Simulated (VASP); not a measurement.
# LaBi2ClO4 (P4/mmm) in VASP: a series of runs, part 2 of 2

VASP 6.6.1. Earlier steps stand in the parts before.

**5. Single point, PBEsol**

This run uses another cell than the first one, of 17.82 Å³/atom, 0.960 times its volume.

File INCAR:

```
SYSTEM = LaBi2ClO4
PREC     = Accurate       ! precision mode
ENCUT    = 520            ! plane-wave cutoff, eV
EDIFF    = 1E-7           ! SCF threshold, eV
ISMEAR   = -1             ! smearing method
SIGMA    = 0.05           ! smearing width, eV
LREAL    = .False.        ! projectors in reciprocal space
LASPH    = .True.         ! aspherical terms in the spheres
NELM     = 80             ! most SCF steps
ALGO     = Normal         ! electronic algorithm
ISIF     = 2              ! what is computed and relaxed
LWAVE    = .False.        ! write WAVECAR
LCHARG   = .True.         ! write CHGCAR
GGA      = PS             ! functional
LELF     = .True.         ! ELF
LVHAR    = .True.       
NBANDS   = 46             ! bands
```

File KPOINTS:

```
regular mesh
0
Gamma
  7 7 3
  0 0 0
```

File POSCAR:

```
LaBi2ClO4
1.0
    3.9349863779      0.0000000000      0.0000000000
    0.0000000000      3.9349863779      0.0000000000
    0.0000000000      0.0000000000      9.2070454156
Bi La Cl O
2 1 1 4
Direct
    0.5000000000      0.5000000000      0.7216230000
    0.5000000000      0.5000000000      0.2783770000
    0.0000000000      0.0000000000      0.0000000000
    0.0000000000      0.0000000000      0.5000000000
    0.5000000000      0.0000000000      0.8383440000
    0.5000000000      0.0000000000      0.1616560000
    0.0000000000      0.5000000000      0.8383440000
    0.0000000000      0.5000000000      0.1616560000
```

Potentials or basis: VASP PAW PBE potentials, release 64 (Bi_d, La, Cl, O).

Started as:

```sh
cat potpaw_PBE.64/Bi_d/POTCAR potpaw_PBE.64/La/POTCAR potpaw_PBE.64/Cl/POTCAR potpaw_PBE.64/O/POTCAR > POTCAR
mpirun -np 1 vasp_std > vasp.out
```

OUTCAR:

```text
SYSTEM = LaBi2ClO4
   PREC = Accurate
   ENCUT = 520
   EDIFF = 1E-7
   ISMEAR = -1
   LREAL = .False.
   LASPH = .True.
   NELM = 80
   ISIF = 2
   GGA = PS

 ion  position               nearest neighbor table
   1  0.500  0.500  0.722-   5 2.24   7 2.24   5 2.24   7 2.24   3 3.78   3 3.78   3 3.78   3 3.78

   2  0.500  0.500  0.278-   6 2.24   8 2.24   6 2.24   8 2.24   3 3.78   3 3.78   3 3.78   3 3.78

   3  0.000  0.000  0.000-   5 2.47   6 2.47   7 2.47   8 2.47   7 2.47   8 2.47   5 2.47   6 2.47
                             1 3.78   2 3.78   1 3.78   2 3.78   1 3.78   2 3.78   1 3.78   2 3.78
   4  0.000  0.000  0.500-
   5  0.500  0.000  0.838-   1 2.24   1 2.24   3 2.47   3 2.47
   6  0.500  0.000  0.162-   2 2.24   2 2.24   3 2.47   3 2.47
   7  0.000  0.500  0.838-   1 2.24   1 2.24   3 2.47   3 2.47
   8  0.000  0.500  0.162-   2 2.24   2 2.24   3 2.47   3 2.47

  LATTYP: Found a simple tetragonal cell.
 ALAT       =     3.9349863779
 C/A-ratio  =     2.3397909246

  Lattice vectors:

 A1 = (   3.9349863779,   0.0000000000,   0.0000000000)
 A2 = (   0.0000000000,   3.9349863779,   0.0000000000)
[... 189 lines left out ...]

 k-point     1 :       0.0000    0.0000    0.0000
  band No.  band energies     occupation
      1     -24.4405      2.00000
      2     -16.9736      2.00000
      3     -16.9709      2.00000
      4     -16.8536      2.00000
      5     -16.8407      2.00000
      6     -16.8269      2.00000
[... 969 lines left out ...]
     45      10.6625      0.00000
     46      10.8006      0.00000

------------------------ aborting loop because EDIFF is reached ----------------------------------------

  FORCE on cell =-STRESS in cart. coord.  units (eV):
  Direction    XX          YY          ZZ          XY          YZ          ZX
  --------------------------------------------------------------------------------------
  -------------------------------------------------------------------------------------
  Total        0.2204623      0.2204623     -0.2004172      0.0000000     -0.0000000      0.0000000
  in kB        2.4776394      2.4776394     -2.2523658      0.0000000     -0.0000000      0.0000000
  external PRESSURE =       0.9009710 kB  Pullay stress =       0.0000000 kB

 VOLUME and BASIS-vectors are now :
 -----------------------------------------------------------------------------
  energy-cutoff  :      520.00
  volume of cell :      142.56
      direct lattice vectors                 reciprocal lattice vectors
     3.934986378  0.000000000  0.000000000     0.254130486  0.000000000  0.000000000
     0.000000000  3.934986378  0.000000000     0.000000000  0.254130486  0.000000000
     0.000000000  0.000000000  9.207045416     0.000000000  0.000000000  0.108612476

 POSITION                                       TOTAL-FORCE (eV/Angst)
 -----------------------------------------------------------------------------------
      1.96749      1.96749      6.64402         0.000000     -0.000000     -0.302910
      1.96749      1.96749      2.56303         0.000000     -0.000000      0.302910
      0.00000      0.00000      0.00000         0.000000      0.000000     -0.000000
      0.00000      0.00000      4.60352         0.000000      0.000000     -0.000000
      1.96749      0.00000      7.71867         0.000000      0.000000     -0.065923
      1.96749      0.00000      1.48837         0.000000      0.000000      0.065923
      0.00000      1.96749      7.71867         0.000000      0.000000     -0.065923
      0.00000      1.96749      1.48837        -0.000000      0.000000      0.065923
 -----------------------------------------------------------------------------------
    total drift:                                0.000000      0.000000     -0.000000

  FREE ENERGIE OF THE ION-ELECTRON SYSTEM (eV)
  ---------------------------------------------------
  free  energy   TOTEN  =       -53.1017401071 eV

  energy  without entropy=      -53.1017399694  energy(sigma->0) =      -53.10174004
```

OSZICAR:

```text
N       E                     dE             d eps       ncg     rms          rms(c)
DAV:   1     0.921275160216E+03    0.92128E+03   -0.33288E+04  1976   0.218E+03
DAV:   2     0.148103800062E+03   -0.77317E+03   -0.71854E+03  1970   0.532E+02
DAV:   3    -0.435337235847E+02   -0.19164E+03   -0.17826E+03  2466   0.243E+02
[... 11 lines left out ...]
DAV:  15    -0.531017332161E+02   -0.14247E-04   -0.51539E-05  3218   0.328E-02    0.141E-02
DAV:  16    -0.531017378922E+02   -0.46761E-05   -0.30609E-05  3416   0.283E-02    0.648E-03
DAV:  17    -0.531017397503E+02   -0.18581E-05   -0.20367E-05  2928   0.163E-02    0.118E-03
DAV:  18    -0.531017400970E+02   -0.34674E-06   -0.26080E-06  3352   0.564E-03    0.116E-03
DAV:  19    -0.531017401071E+02   -0.10140E-07   -0.35258E-07  2440   0.278E-03
   1 F= -.53101740E+02 E0= -.53101740E+02  d E =-.137699E-06
```

stdout:

```text
POSCAR found type information on POSCAR BiLaClO
 POSCAR found :  4 types and       8 ions
 scaLAPACK will be used
 -----------------------------------------------------------------------------
|                                                                             |
|                                                                             |
|     You enforced a specific xc type in the INCAR file but a different       |
|     I HOPE YOU KNOW WHAT YOU ARE DOING!                                     |
|                                                                             |
 -----------------------------------------------------------------------------

 LDA part: xc-table for (Slater+PW92), standard interpolation
 POSCAR, INCAR and KPOINTS ok, starting setup
 FFT: planning ... GRIDC
 FFT: planning ... GRID_SOFT
 FFT: planning ... GRID
 WAVECAR not read
 entering main loop
```

It took 2 min on 1 thread of Intel Xeon 6975P-C (Granite Rapids), shared host; peak memory 0.32 GiB.

What came out:

```
Free energy            : -53.1017 eV
Pressure               : 0.1 GPa
Largest force          : 0.303 eV/Å
Band gap on the k mesh : 1.30 eV, indirect (least direct gap 1.68 eV)
```

Forces on the atoms (eV/Å):
```
Bi   0.000  0.000 -0.303
Bi   0.000  0.000  0.303
La   0.000  0.000  0.000
Cl   0.000  0.000  0.000
O    0.000  0.000 -0.066
O    0.000  0.000  0.066
O    0.000  0.000 -0.066
O    0.000  0.000  0.066
```

Levels at points of the mesh, in eV from the valence-band top:
```
           k point  band 32  band 33  band 34  band 35  band 36  band 37  band 38  band 39  band 40  band 41
(0.00, 0.00, 0.00)    -1.09    -1.00    -0.42    -0.42    -0.38     1.30     3.66     5.74     5.74     5.75
```

Caveat: the PAW data sets were made with another functional, which shifts forces and pressure a little; spin-orbit coupling is left out, which moves the levels of the heavy elements. Expect the measured gap to be larger: semilocal functionals such as PBEsol lack the derivative discontinuity.

**6. Single point, PBEsol**

This run uses another cell than the first one, of 18.19 Å³/atom, 0.980 times its volume.

File INCAR:

```
ALGO = Normal
EDIFF = 1E-7
ENCUT = 520
GGA = PS
ISIF = 2
ISMEAR = -1
LASPH = T
LCHARG = F
LREAL = F
LWAVE = F
NBANDS = 46
NELM = 80
PREC = Accurate
SIGMA = 0.05
```

File KPOINTS:

```
k-points
0
Gamma
  7 7 3
```

Changes to POSCAR since step 5:

```diff
@@ -2,5 +2,5 @@
 1.0
-    3.9349863779      0.0000000000      0.0000000000
-    0.0000000000      3.9349863779      0.0000000000
-    0.0000000000      0.0000000000      9.2070454156
+    3.9621250725      0.0000000000      0.0000000000
+    0.0000000000      3.9621250725      0.0000000000
+    0.0000000000      0.0000000000      9.2705442871
 Bi La Cl O
```

Potentials or basis: VASP PAW PBE potentials, release 64 (Bi_d, La, Cl, O).

Started as:

```sh
cat potpaw_PBE.64/Bi_d/POTCAR potpaw_PBE.64/La/POTCAR potpaw_PBE.64/Cl/POTCAR potpaw_PBE.64/O/POTCAR > POTCAR
mpirun -np 1 vasp_std > vasp.out
```

Run time: 2 min. Hardware: 1 thread of Intel Xeon 6975P-C (Granite Rapids), shared host; peak memory 0.32 GiB.

The run converged. Its results:

* Free energy: -53.0851 eV
* Pressure: -2.1 GPa
* Largest force: 0.080 eV/Å
* Band gap on the k mesh: 1.29 eV, indirect (least direct gap 1.63 eV)

Forces on the atoms (eV/Å):
```
Bi   0.000  0.000  0.002
Bi   0.000  0.000 -0.002
La   0.000  0.000  0.000
Cl   0.000  0.000  0.000
O    0.000  0.000 -0.080
O    0.000  0.000  0.080
O    0.000  0.000 -0.080
O    0.000  0.000  0.080
```

Levels at points of the mesh, in eV from the valence-band top:
```csv
k point,band 34,band 35,band 36,band 37,band 38,band 39
"(0.00, 0.00, 0.00)",-0.36,-0.36,-0.34,1.29,3.58,5.66
```

Caveat: the PAW data sets were made with another functional, which shifts forces and pressure a little; spin-orbit coupling is left out, which moves the levels of the heavy elements. A k mesh can miss the band edges.

**7. Summary**

| task | level | U | cell | cutoff (eV) | gap on the mesh (eV) | pressure (GPa) | relaxed volume (Å³/atom) | largest force (eV/Å) |
| --- | --- | --- | --- | --- | --- | --- | --- | --- |
| relaxation of cell and atoms | PBEsol+U | La f U = 4.0 eV | relaxed from a = 3.989, b = 3.989, c = 9.333 Å, 8 atoms | 600 | 1.17 | -0.1 | 17.52 | 0.01 |
| relaxation of cell and atoms | PBEsol+U | La f U = 8.0 eV | relaxed from a = 3.989, b = 3.989, c = 9.333 Å, 8 atoms | 600 | 1.16 | 0.0 | 17.63 | - |
| single point | PBEsol | - | a = 3.907, b = 3.907, c = 9.143 Å, 8 atoms | 520 | 1.31 | 2.6 | - | 0.63 |
| single point | PBEsol | - | a = 3.935, b = 3.935, c = 9.207 Å, 8 atoms | 520 | 1.30 | 0.1 | - | 0.30 |
| single point | PBEsol | - | a = 3.962, b = 3.962, c = 9.271 Å, 8 atoms | 520 | 1.29 | -2.1 | - | 0.08 |

Alike in all rows: potentials or basis VASP PAW PBE potentials, release 64 (Bi_d, La, Cl, O); no spin polarisation; k mesh 7 × 7 × 3; smearing fermi-dirac 0.05 eV.

Caveats: the PAW data sets were made with another functional, which shifts forces and pressure a little; spin-orbit coupling is left out, which moves the levels of the heavy elements.

Total energies depend on the potentials used, so only differences within one code and one set of settings carry meaning.
